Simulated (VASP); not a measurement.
# Sr4In2Pt3 (a cell with a defect) in VASP: further runs

One crystal, Sr4In2Pt3 (a cell with a defect), is run at these levels: PBE; tasks: single point.

Program: VASP 6.6.1. These are calculated values, not measurements. Logs are shortened: lines on timing, memory, paths and dates and some standing lists are left out, and cuts for length are marked.

## 1. Starting point

The cell holds a defect, 9 atoms: a = 5.944 Å, b = 5.944 Å, c = 8.303 Å, α = 78.65°, β = 78.65°, γ = 60.52°.

## 2. Single point, PBE

Input file INCAR:

```
SYSTEM = Sr4In2Pt3
  PREC = Accurate
  ENCUT = 520
  EDIFF = 1E-6
  ISMEAR = 0
  SIGMA = 0.1
  LREAL = .False.
  LASPH = .True.
  NELM = 60
  ALGO = Fast
  ISIF = 2
  LWAVE = .False.
  LCHARG = .False.
  GGA = PE
  NBANDS = 58
```

Input file KPOINTS:

```
Automatic mesh
0
Gamma
  3 3 2
  0 0 0
```

Input file POSCAR:

```
Sr4In2Pt3
1.0
    5.1340080000      2.9950050000      0.0000000000
    5.1340080000     -2.9950050000      0.0000000000
    1.8917630000      0.0000000000     -8.0846330000
Pt In Sr
3 2 4
Direct
    0.2691622684      0.9981660597      1.0017371228
    0.7319848421     -0.0002683595     -0.0046444904
    1.0005739524      0.4989544225      0.4985435950
    0.1386798983      0.8861965134      0.7326675187
    0.8624664735      0.1117031191      0.2644261032
    0.5125111586      0.2084392121      0.6440516224
    0.7901255117      0.5126752236      0.8569046981
    0.4886361405      0.7894610139      0.3530405153
    0.2110248175      0.4852283664      0.1401822445
```

Potentials or basis: VASP PAW PBE potentials, release 64 (Pt, In_d, Sr_sv).

Started as:

```sh
> cat potpaw_PBE.64/Pt/POTCAR potpaw_PBE.64/In_d/POTCAR potpaw_PBE.64/Sr_sv/POTCAR > POTCAR
> mpirun -np 1 vasp_std > vasp.out
```

OUTCAR:

```text
SYSTEM = Sr4In2Pt3
   PREC = Accurate
   ENCUT = 520
   EDIFF = 1E-6
   ISMEAR = 0
   LREAL = .False.
   LASPH = .True.
   NELM = 60
   ISIF = 2
   GGA = PE

 ion  position               nearest neighbor table
   1  0.269  0.998  0.002-   2 2.75   4 2.79   5 2.82   9 3.16   8 3.20   7 3.20   2 3.20   9 3.20
                             7 3.24   6 3.33
   2  0.732  1.000  0.995-   1 2.75   5 2.79   4 2.82   7 3.16   6 3.20   9 3.20   1 3.20   7 3.20
                             9 3.24   8 3.33
   3  0.001  0.499  0.499-   7 2.99   9 2.99   8 3.03   6 3.03   5 3.55   4 3.55   4 3.74   5 3.74
                             8 3.95   6 3.95   6 4.03   8 4.03
   4  0.139  0.886  0.733-   1 2.79   2 2.82   8 3.40   6 3.40   6 3.48   7 3.51   3 3.55   7 3.62
                             7 3.63   6 3.66   9 3.70   3 3.74
   5  0.862  0.112  0.264-   2 2.79   1 2.82   6 3.40   8 3.40   8 3.48   9 3.51   3 3.55   9 3.62
                             9 3.63   8 3.66   7 3.70   3 3.74
   6  0.513  0.208  0.644-   3 3.03   2 3.20   1 3.33   5 3.40   4 3.40   4 3.48   4 3.66   8 3.76
                             7 3.80   7 3.81   8 3.86   7 3.93   3 3.95   3 4.03   9 4.44   9 4.56
   7  0.790  0.513  0.857-   3 2.99   2 3.16   1 3.20   2 3.20   1 3.24   4 3.51   4 3.62   4 3.63
                             9 3.69   5 3.70   6 3.80   6 3.81   9 3.82   6 3.93   8 4.44   8 4.56
   8  0.489  0.789  0.353-   3 3.03   1 3.20   2 3.33   4 3.40   5 3.40   5 3.48   5 3.66   6 3.76
                             9 3.80   9 3.81   6 3.86   9 3.93   3 3.95   3 4.03   7 4.44   7 4.56
   9  0.211  0.485  0.140-   3 2.99   1 3.16   2 3.20   1 3.20   2 3.24   5 3.51   5 3.62   5 3.63
                             7 3.69   4 3.70   8 3.80   8 3.81   7 3.82   8 3.93   6 4.44   6 4.56

  LATTYP: Found a base centered monoclinic cell.
 ALAT       =    10.2680160000
 B/A-ratio  =     0.5833658615
 C/A-ratio  =     0.8086289498
 COS(beta)  =    -0.2278404894

  Lattice vectors:

 A1 = (  -5.1340080000,  -2.9950050000,   0.0000000000)
 A2 = (  -5.1340080000,   2.9950050000,   0.0000000000)
 A3 = (   1.8917630000,   0.0000000000,  -8.0846330000)

Analysis of symmetry for initial positions (statically):
=====================================================================
 Subroutine PRICEL returns:
 Original cell was already a primitive cell.

 Routine SETGRP: Setting up the symmetry group for a
 base centered monoclinic supercell.

 Subroutine GETGRP returns: Found  2 space group operations
 (whereof  1 operations were pure point group operations)
 out of a pool of  4 trial point group operations.

The static configuration has the point symmetry C_1 .
 The point group associated with its full space group is S_2 .

Analysis of symmetry for dynamics (positions and initial velocities):
=====================================================================
 Subroutine PRICEL returns:
 Original cell was already a primitive cell.

 Routine SETGRP: Setting up the symmetry group for a
 base centered monoclinic supercell.

 Subroutine GETGRP returns: Found  2 space group operations
 (whereof  1 operations were pure point group operations)
 out of a pool of  4 trial point group operations.

The dynamic configuration has the point symmetry C_1 .
 The point group associated with its full space group is S_2 .

 Subroutine INISYM returns: Found  2 space group operations
 (whereof  1 operations are pure point group operations),
 and found     1 'primitive' translations

----------------------------------------------------------------------------------------

                                     Primitive cell

  volume of cell :     248.6248

  direct lattice vectors                    reciprocal lattice vectors
     5.134008000  2.995005000  0.000000000     0.097389798  0.166944629  0.022788717
     5.134008000 -2.995005000  0.000000000     0.097389798 -0.166944629  0.022788717
     1.891763000  0.000000000 -8.084633000     0.000000000  0.000000000 -0.123691453

  length of vectors
     5.943744030  5.943744030  8.303014994     0.194613996  0.194613996  0.123691453

  position of ions in fractional coordinates (direct lattice)
     0.269162268  0.998166060  0.001737123
     0.731984842  0.999731641  0.995355510
     0.000573952  0.498954422  0.498543595
     0.138679898  0.886196513  0.732667519
[... 24 lines left out ...]
 generate k-points for:    3    3    2

 Generating k-lattice:

  Cartesian coordinates                     Fractional coordinates (reciprocal lattice)
     0.032463266  0.055648210  0.007596239     0.333333333  0.000000000 -0.000000000
     0.032463266 -0.055648210  0.007596239     0.000000000  0.333333333 -0.000000000
     0.000000000  0.000000000 -0.061845726     0.000000000  0.000000000  0.500000000

  Length of vectors
     0.064871332  0.064871332  0.061845726

  Shift w.r.t. Gamma in fractional coordinates (k-lattice)
     0.000000000  0.000000000  0.000000000

 Subroutine IBZKPT returns following result:
 ===========================================

 Found     10 irreducible k-points:

 Following reciprocal coordinates:
            Coordinates               Weight
  0.000000  0.000000  0.000000      1.000000
  0.333333  0.000000  0.000000      2.000000
 -0.000000 -0.333333 -0.000000      2.000000
  0.333333  0.333333  0.000000      2.000000
 -0.333333  0.333333  0.000000      2.000000
  0.000000  0.000000  0.500000      1.000000
  0.333333  0.000000  0.500000      2.000000
 -0.000000 -0.333333  0.500000      2.000000
  0.333333  0.333333  0.500000      2.000000
 -0.333333  0.333333  0.500000      2.000000
   k-points           NKPTS =     10   k-points in BZ     NKDIM =     10   number of bands    NBANDS=     58
   number of dos      NEDOS =    301   number of ions     NIONS =      9
   total plane-waves  NPLWV = 147456
   dimension x,y,z NGX =    48 NGY =   48 NGZ =   64
   dimension x,y,z NGXF=    96 NGYF=   96 NGZF=  128
   ions per type =               3   2   4
   NGX,Y,Z   is equivalent  to a cutoff of  13.43, 13.43, 12.81 a.u.
   NGXF,Y,Z  is equivalent  to a cutoff of  26.85, 26.85, 25.63 a.u.
 SYSTEM =  Sr4In2Pt3
   PREC   = accura    normal or accurate (medium, high low for compatibility)
   ISTART =      0    job   : 0-new  1-cont  2-samecut
   ICHARG =      2    charge: 1-file 2-atom 10-const
   ISPIN  =      1    spin polarized calculation?
   LNONCOLLINEAR =      F non collinear calculations
   LSORBIT =      F    spin-orbit coupling
   LASPH  =      T    aspherical Exc in radial PAW
   ENCUT  =  520.0 eV  38.22 Ry    6.18 a.u.  11.05 11.05 15.44*2*pi/ulx,y,z
   NELM   =     60;   NELMIN=  2; NELMDL= -5     # of ELM steps
   EDIFF  = 0.1E-05   stopping-criterion for ELM
   LREAL  =      F    real-space projection
   EDIFFG = 0.1E-04   stopping-criterion for IOM
   NSW    =      0    number of steps for IOM
   IBRION =     -1    ionic relax: 0-MD 1-quasi-New 2-CG
   NFREE  =      0    steps in history (QN), initial steepest desc. (CG)
   ISIF   =      2    stress and relaxation
   ISYM   =      2    0-nonsym 1-usesym 2-fastsym
   POTIM  = 0.5000    time-step for ionic-motion
   TEBEG  =    0.0;   TEEND  =   0.0 temperature during run
   PSTRESS=    0.0 pullay stress
   NELECT =      96.0000    total number of electrons
   NUPDOWN=      -1.0000    fix difference up-down
   EMIN   =  10.00;   EMAX   =-10.00  energy-range for DOS
   EFERMI =   0.00;   METHOD = LEGACY
   ISMEAR =     0;   SIGMA  =   0.10  broadening in eV -4-tet -1-fermi 0-gaus
   EFERMI_NEDOS =   21; number of points for ismear=-14 and -15
   IALGO  =     68    algorithm
   IMIX   =      4    mixing-type and parameters
     AMIX     =   0.40;   BMIX     =  1.00
     AMIX_MAG =   1.60;   BMIX_MAG =  1.00
  volume/ion in A,a.u.               =      27.62       186.42
  Fermi-wavevector in a.u.,A,eV,Ry     =   1.192112  2.252765 19.335666  1.421131
  Thomas-Fermi vector in A             =   2.328158
   LORBIT       =      0    0 simple, 1 ext, 2 COOP (PROOUT), +10 PAW based schemes
   GGA     = PE    functional components
   LHFCALC =     F    Hartree Fock is set to
   AEXX    =    0.0000 exact exchange contribution
   IVDW    =     0    specifies the selected vdW correction
   LEPSILON=     F    determine dielectric tensor
   LRPA    =     F    only Hartree local field effects (RPA)
 non-spin polarized calculation
 RMM-DIIS sequential band-by-band and
 Gauss-broadening in eV      SIGMA  =   0.10
  energy-cutoff  :      520.00
  volume of cell :      248.62
 maximum number of plane-waves:      6707
 NGX is ok and might be reduce to    48
   NGX = 23   NGY = 23   NGZ = 31

 number of electron      96.0000005 magnetization

 Free energy of the ion-electron system (eV)
  ---------------------------------------------------
  ext. energy  EPLUGINS =         0.00000000
  ---------------------------------------------------
  free energy    TOTEN  =       -35.53805272 eV

  energy without entropy =      -35.51522779  energy(sigma->0) =      -35.52664025

 E-fermi :   4.9808     XC(G=0):  -9.8092

 val. band max:        4.9622014480   @ k =   0.3333   0.0000   0.5000
 cond. band min:       5.0192489715   @ k =   0.3333   0.3333   0.5000
 fundamental gap:      0.0570475235
 Fermi energy:         4.9808399284

 k-point     1 :       0.0000    0.0000    0.0000
  band No.  band energies     occupation
      1     -30.5502      2.00000
      2     -30.5273      2.00000
      3     -30.3019      2.00000
      4     -30.2739      2.00000
      5     -12.7763      2.00000
      6     -12.6554      2.00000
[... 599 lines left out ...]
     57       7.7958      0.00000
     58       8.1319      0.00000

------------------------ aborting loop because EDIFF is reached ----------------------------------------

  FORCE on cell =-STRESS in cart. coord.  units (eV):
  Direction    XX          YY          ZZ          XY          YZ          ZX
  --------------------------------------------------------------------------------------
  -------------------------------------------------------------------------------------
  Total       -0.3585034      0.1689035      1.4880167      0.6557544     -0.0784461     -1.9275027
  in kB       -2.3102529      1.0884411      9.5890149      4.2257850     -0.5055190    -12.4211319
  external PRESSURE =       2.7890677 kB  Pullay stress =       0.0000000 kB

 VOLUME and BASIS-vectors are now :
 -----------------------------------------------------------------------------
  energy-cutoff  :      520.00
  volume of cell :      248.62
      direct lattice vectors                 reciprocal lattice vectors
     5.134008000  2.995005000  0.000000000     0.097389798  0.166944629  0.022788717
     5.134008000 -2.995005000  0.000000000     0.097389798 -0.166944629  0.022788717
     1.891763000  0.000000000 -8.084633000     0.000000000  0.000000000 -0.123691453

 POSITION                                       TOTAL-FORCE (eV/Angst)
 -----------------------------------------------------------------------------------
      6.50976     -2.18337     -0.01404        -0.001269     -0.002971      0.010054
     10.77362     -0.80190     -8.04708         0.001269      0.002971     -0.010054
      3.50771     -1.49265     -4.03054         0.000000      0.000000      0.000000
      6.64776     -2.23882     -5.92335        -0.004603     -0.005967     -0.003468
      5.50163      2.24854     -2.13779         0.004603      0.005967      0.003468
      4.91976      0.91070     -5.20692         0.002777      0.000025      0.000458
      8.30965      0.83097     -6.92776        -0.000055     -0.007792     -0.007341
      7.22963     -0.90097     -2.85420        -0.002777     -0.000025     -0.000458
      3.83976     -0.82124     -1.13332         0.000055      0.007792      0.007341
 -----------------------------------------------------------------------------------
    total drift:                               -0.027192     -0.002033     -0.054672

  FREE ENERGIE OF THE ION-ELECTRON SYSTEM (eV)
  ---------------------------------------------------
  free  energy   TOTEN  =       -35.5380527163 eV

  energy  without entropy=      -35.5152277862  energy(sigma->0) =      -35.52664025
```

It took 6.2 min on 1 thread of AMD EPYC 9R14 (Zen 4), shared host; peak memory 0.41 GiB.

What came out:

| Property | Result |
| --- | --- |
| Free energy | -35.5381 eV |
| Pressure | 0.3 GPa |
| Largest force | 0.011 eV/Å |
| Band gap on the k mesh | none (metal or under the smearing width) |

Forces in eV/Å, atoms in the order of the input:
```
Pt  -0.001 -0.003  0.010
Pt   0.001  0.003 -0.010
Pt   0.000  0.000  0.000
In  -0.005 -0.006 -0.003
In   0.005  0.006  0.003
Sr   0.003  0.000  0.000
Sr   0.000 -0.008 -0.007
Sr  -0.003  0.000  0.000
Sr   0.000  0.008  0.007
```

Levels at points of the mesh, in eV from the Fermi level:
| k point | band 46 | band 47 | band 48 | band 49 | band 50 | band 51 |
| --- | --- | --- | --- | --- | --- | --- |
| (0.00, 0.00, 0.00) | -0.74 | -0.45 | -0.10 | 0.62 | 0.64 | 0.91 |
| (0.00, 0.00, 0.50) | -0.69 | -0.21 | 0.27 | 0.53 | 0.79 | 0.95 |

Caveat: the k mesh is coarse (spacing up to 0.41 Å⁻¹), so the values aren't converged. The run has no spin-orbit coupling, so splittings on Pt are missing.

## 3. Single point, PBE

Input file INCAR:

```
  PREC = Accurate
  ENCUT = 520
  EDIFF = 1E-6
  ISMEAR = 0
  SIGMA = 0.1
  LREAL = F
  LASPH = T
  NELM = 60
  ALGO = Fast
  ISIF = 2
  LWAVE = F
  LCHARG = T
  GGA = PE
  LELF = T
  LVHAR = T
  NBANDS = 58
```

Input file KPOINTS:

```
Automatic mesh
0
Gamma
  3 3 2
```

Input file POSCAR:

```
Sr4In2Pt3
1.0
    5.1340080000      2.9950050000      0.0000000000
    5.1340080000     -2.9950050000      0.0000000000
    1.8917630000      0.0000000000     -8.0846330000
Pt In Sr
3 2 4
Direct
    0.2693199535      1.0028382615      0.9989118863
    0.7325177299      0.0035863925     -0.0051763636
    1.0011689945      0.6153753147      0.5003055797
    0.1395129116      0.8709197039      0.7347362583
    0.8609462266      0.1193705030      0.2620608752
    0.5130137379      0.2012863785      0.6437447439
    0.7893721825      0.5118357510      0.8580372170
    0.4929375157      0.7870181600      0.3506730609
    0.2088967079      0.4901353035      0.1444658032
```

Potentials or basis: VASP PAW PBE potentials, release 64 (Pt, In_d, Sr_sv).

Started as:

```sh
> cat potpaw_PBE.64/Pt/POTCAR potpaw_PBE.64/In_d/POTCAR potpaw_PBE.64/Sr_sv/POTCAR > POTCAR
> mpirun -np 1 vasp_std > vasp.out
```

Run time: 5.3 min. Hardware: 1 thread of AMD EPYC 9R14 (Zen 4), shared host; peak memory 0.42 GiB.

The run converged. Its results:

- Free energy: -35.7972 eV
- Pressure: 0.4 GPa
- Largest force: 0.592 eV/Å
- Band gap on the k mesh: none (metal or under the smearing width)

Forces on the atoms (eV/Å):
```
Pt  -0.036  0.038  0.032
Pt  -0.051  0.006 -0.019
Pt   0.512 -0.296  0.007
In  -0.113  0.059  0.006
In  -0.050  0.030  0.001
Sr  -0.097  0.036  0.015
Sr  -0.044  0.008 -0.022
Sr  -0.052  0.079  0.001
Sr  -0.070  0.041 -0.021
```

Stress tensor (GPa, compression positive):
```
 0.21 -0.14 -0.75
-0.14  0.47 -0.07
-0.75 -0.07  0.54
```

Levels at points of the mesh, in eV from the Fermi level:
```
           k point  band 44  band 45  band 46  band 47  band 48  band 49  band 50  band 51  band 52  band 53
(0.00, 0.00, 0.00)    -1.78    -1.03    -0.59    -0.41    -0.01     0.25     0.54     0.77     0.83     1.16
(0.00, 0.00, 0.50)    -1.79    -1.76    -0.49    -0.17     0.12     0.42     0.52     0.83     0.98     1.13
```

Caveat: the k mesh is coarse (spacing up to 0.41 Å⁻¹), so the values aren't converged. The run has no spin-orbit coupling, so splittings on Pt are missing.

## 4. Single point, PBE

Input file INCAR:

```
SYSTEM = Sr4In2Pt3
PREC     = Accurate       ! precision mode
ENCUT    = 520            ! plane-wave cutoff, eV
EDIFF    = 1E-6           ! SCF threshold, eV
ISMEAR   = 0              ! smearing method
SIGMA    = 0.1            ! smearing width, eV
LREAL    = .False.        ! projectors in reciprocal space
LASPH    = .True.         ! aspherical terms in the spheres
NELM     = 60             ! most SCF steps
ALGO     = Fast           ! electronic algorithm
ISIF     = 2              ! what is computed and relaxed
LWAVE    = .False.        ! write WAVECAR
LCHARG   = .False.        ! write CHGCAR
GGA      = PE             ! functional
NBANDS   = 58             ! bands
```

Input file KPOINTS:

```
Automatic mesh
0
Gamma
  3 3 2
  0 0 0
```

Input file POSCAR:

```
Sr4In2Pt3
1.0
    5.1340080000      2.9950050000      0.0000000000
    5.1340080000     -2.9950050000      0.0000000000
    1.8917630000      0.0000000000     -8.0846330000
Pt In Sr
3 2 4
Direct
    0.2732609483      1.0051612289      0.9948176992
    0.7243793209      0.0042105733     -0.0055114437
    1.0061907531      0.7235962332      0.5019115896
    0.1471403824      0.8504413785      0.7485822795
    0.8552613819      0.1371019798      0.2509979117
    0.5007886581      0.2027043477      0.6446157791
    0.7915419257      0.5100442321      0.8537233539
    0.5071565532      0.7832662759      0.3477533241
    0.2044866984      0.4976498150      0.1517190700
```

Started as:

```sh
> cat potpaw_PBE.64/Pt/POTCAR potpaw_PBE.64/In_d/POTCAR potpaw_PBE.64/Sr_sv/POTCAR > POTCAR
> mpirun -np 1 vasp_std > vasp.out
```

Run time: 5.3 min. Hardware: 1 thread of AMD EPYC 9R14 (Zen 4), shared host; peak memory 0.43 GiB.

Results (log left out):

- Free energy: -36.0977 eV
- Pressure: 1.7 GPa
- Largest force: 0.012 eV/Å
- Band gap on the k mesh: none (metal or under the smearing width)

Forces on the atoms (eV/Å):
```
Pt   0.009  0.006 -0.002
Pt  -0.009 -0.005 -0.005
Pt  -0.004  0.001  0.003
In   0.002  0.002  0.003
In   0.002 -0.004 -0.002
Sr   0.000 -0.004  0.002
Sr   0.000 -0.004  0.004
Sr   0.003  0.004  0.000
Sr  -0.002  0.004 -0.003
```

Stress tensor (GPa, compression positive):
```
 2.21 -1.07 -0.70
-1.07  1.31 -0.07
-0.70 -0.07  1.54
```

Levels at points of the mesh, in eV from the Fermi level:
```
           k point  band 46  band 47  band 48  band 49  band 50  band 51
(0.00, 0.00, 0.00)    -0.51    -0.14    -0.05     0.25     0.47     0.73
(0.00, 0.00, 0.50)    -0.15    -0.11    -0.03     0.29     0.46     0.75
```

Caveat: the k mesh is coarse (spacing up to 0.41 Å⁻¹), so the values aren't converged.
